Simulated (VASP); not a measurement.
Here is a VASP 6.6.1 calculation.

Contents of INCAR:

```
SYSTEM = HgPd
  PREC = Accurate
  ENCUT = 520
  EDIFF = 1E-6
  ISMEAR = -1
  SIGMA = 0.05
  LREAL = .False.
  LASPH = .True.
  NELM = 100
  ALGO = Normal
  ISIF = 2
  LWAVE = .False.
  LCHARG = .True.
  GGA = PS
  LELF = .True.
  LVHAR = .True.
  NBANDS = 18
```

Contents of KPOINTS:

```
regular mesh
0
Gamma
  12 12 10
  0 0 0
```

File POSCAR:

```
HgPd
1.0
    2.4792661648      0.0000000000      0.0000000000
    0.0000000000      2.4792661648      0.0000000000
    0.0000000000      0.0000000000      3.0331273438
Hg Pd
1 1
Direct
    0.0000000000      0.0000000000      0.0000000000
    0.5000000000      0.5000000000      0.5000000000
```

Potentials or basis: VASP PAW PBE potentials, release 64 (Hg, Pd).

The run is started by

```sh
$ cat potpaw_PBE.64/Hg/POTCAR potpaw_PBE.64/Pd/POTCAR > POTCAR
$ mpirun -np 1 vasp_std > vasp.out
```

Question: What does it give for the pressure?

Answer: 470.1 GPa.

Question: Estimate the band gap on the k mesh.

Answer: Zero (band 11 reaches 23.18 eV, above the bottom of band 12 at 14.72 eV).

Stress tensor (GPa, compression positive):
```
469.06   0.00   0.00
  0.00 469.06   0.00
  0.00   0.00 472.06
```

Caveat: the PAW data sets were made with another functional, which shifts forces and pressure a little; spin-orbit coupling is left out, which moves the levels of the heavy elements.

The PBEsol single point behind this (2 atoms in its input) needed 1.8 min on one MPI rank of AMD EPYC 7R13. The host was shared with other jobs.
